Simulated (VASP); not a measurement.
Crystal: BaNa4O3.

```
Na Ba O
1.0
     3.83568    0.00000    0.00000
    -1.91784    3.32179    0.00000
     0.00000    0.00000   12.58504
Na Ba O
4 1 3
Direct
  0.00000 0.00000 0.05881
  0.00000 0.00000 0.56355
  0.33333 0.66667 0.31740
  0.33333 0.66667 0.81123
  0.00000 0.00000 0.24801
  0.00000 0.00000 0.74948
  0.33333 0.66667 0.99704
  0.33333 0.66667 0.50248
```

The cell was generated, and may not be a known phase.

```yaml
Program: VASP 6.6.1
Task: relaxation of cell and atoms
Functional: PBE
Potentials_or_basis: VASP PAW PBE potentials, release 64 (Na_pv, Ba_sv, O)
Cutoff: 600 eV
k_mesh: 4 × 4 × 1
Occupations: gaussian, width 0.15 eV
Spin: no spin polarisation
```

At the start: pressure 8.8 GPa; volume 20.04 Å³/atom.

Where does the relaxation end?

Over 31 steps the energy falls by 1415.5 meV/atom and the volume is 24.44 Å³/atom (+21.9 %); space group P3m1 (No. 156, to 0.1 Å) before and after.

The path:
```
step  energy change (eV)  largest force (eV/Å)  pressure (GPa)  volume (Å³)
   1              0.0000                5.5650            8.75       160.35
   2             -3.3832                3.0370            1.47       186.99
   3             -3.8867                4.2402            0.47       207.56
   4             -3.9286                2.7797            0.48       202.29
   5             -4.6774                1.7597           -1.63       211.41
   6             -4.8830                2.6638           -2.86       221.38
   7             -5.5281                2.6073           -3.14       218.30
   8             -7.5506                3.1278           -3.61       209.19
   9             -9.8670                2.8042            2.79       191.55
  10             -9.7565                1.9074           -2.00       198.58
  11            -10.0704                1.8651           -0.30       195.26
  12            -10.0860                1.9036            0.34       194.34
  13            -10.4700                1.5277            1.08       195.15
  14            -10.6458                1.1086            2.01       196.01
  15            -10.9301                0.5169           -1.03       211.35
  16            -10.9320                0.4767           -1.22       212.57
  17            -11.0539                0.3802           -0.99       207.39
  18            -11.1223                1.0233           -0.53       199.62
  19            -11.1937                0.7440           -0.31       194.63
  20            -11.2286                0.4210            0.13       188.04
  21            -11.2526                0.2915            0.11       188.72
  22            -11.2767                0.3686            0.07       190.56
  23            -11.2893                0.1988            0.00       191.53
  24            -11.2911                0.1451           -0.03       192.05
  25            -11.2990                0.1349           -0.02       192.16
  26            -11.3105                0.1759            0.02       192.48
  27            -11.3173                0.0877            0.13       192.72
  28            -11.3187                0.1066            0.21       192.90
  29            -11.3221                0.0913           -0.03       194.91
  30            -11.3224                0.0854           -0.12       195.73
  31            -11.3240                0.0482           -0.02       195.53
```

Final structure:
```
Na Ba O
1.0
     3.95984    0.00000    0.00000
    -1.97992    3.42932    0.00000
     0.00000    0.00000   14.39880
Na Ba O
4 1 3
Direct
  0.00000 0.00000 0.91990
  0.00000 0.00000 0.60624
  0.33333 0.66667 0.42352
  0.33333 0.66667 0.73621
  0.00000 0.00000 0.14487
  0.00000 0.00000 0.77364
  0.33333 0.66667 0.07323
  0.33333 0.66667 0.57039
```

Caveat: the k points lie up to 0.46 Å⁻¹ apart in the final cell; the volume moved by over 15 % at a fixed basis, so the end points are rough; the relaxation stopped at a loose force limit of 0.08 eV/Å, so its end isn't a converged minimum.

The PBE cell relaxation behind this (8 atoms in its input) took 23 min on one MPI rank of Intel Xeon 8481C. Command: `mpirun -np 1 vasp_std > vasp.out`. The host was shared with other jobs.
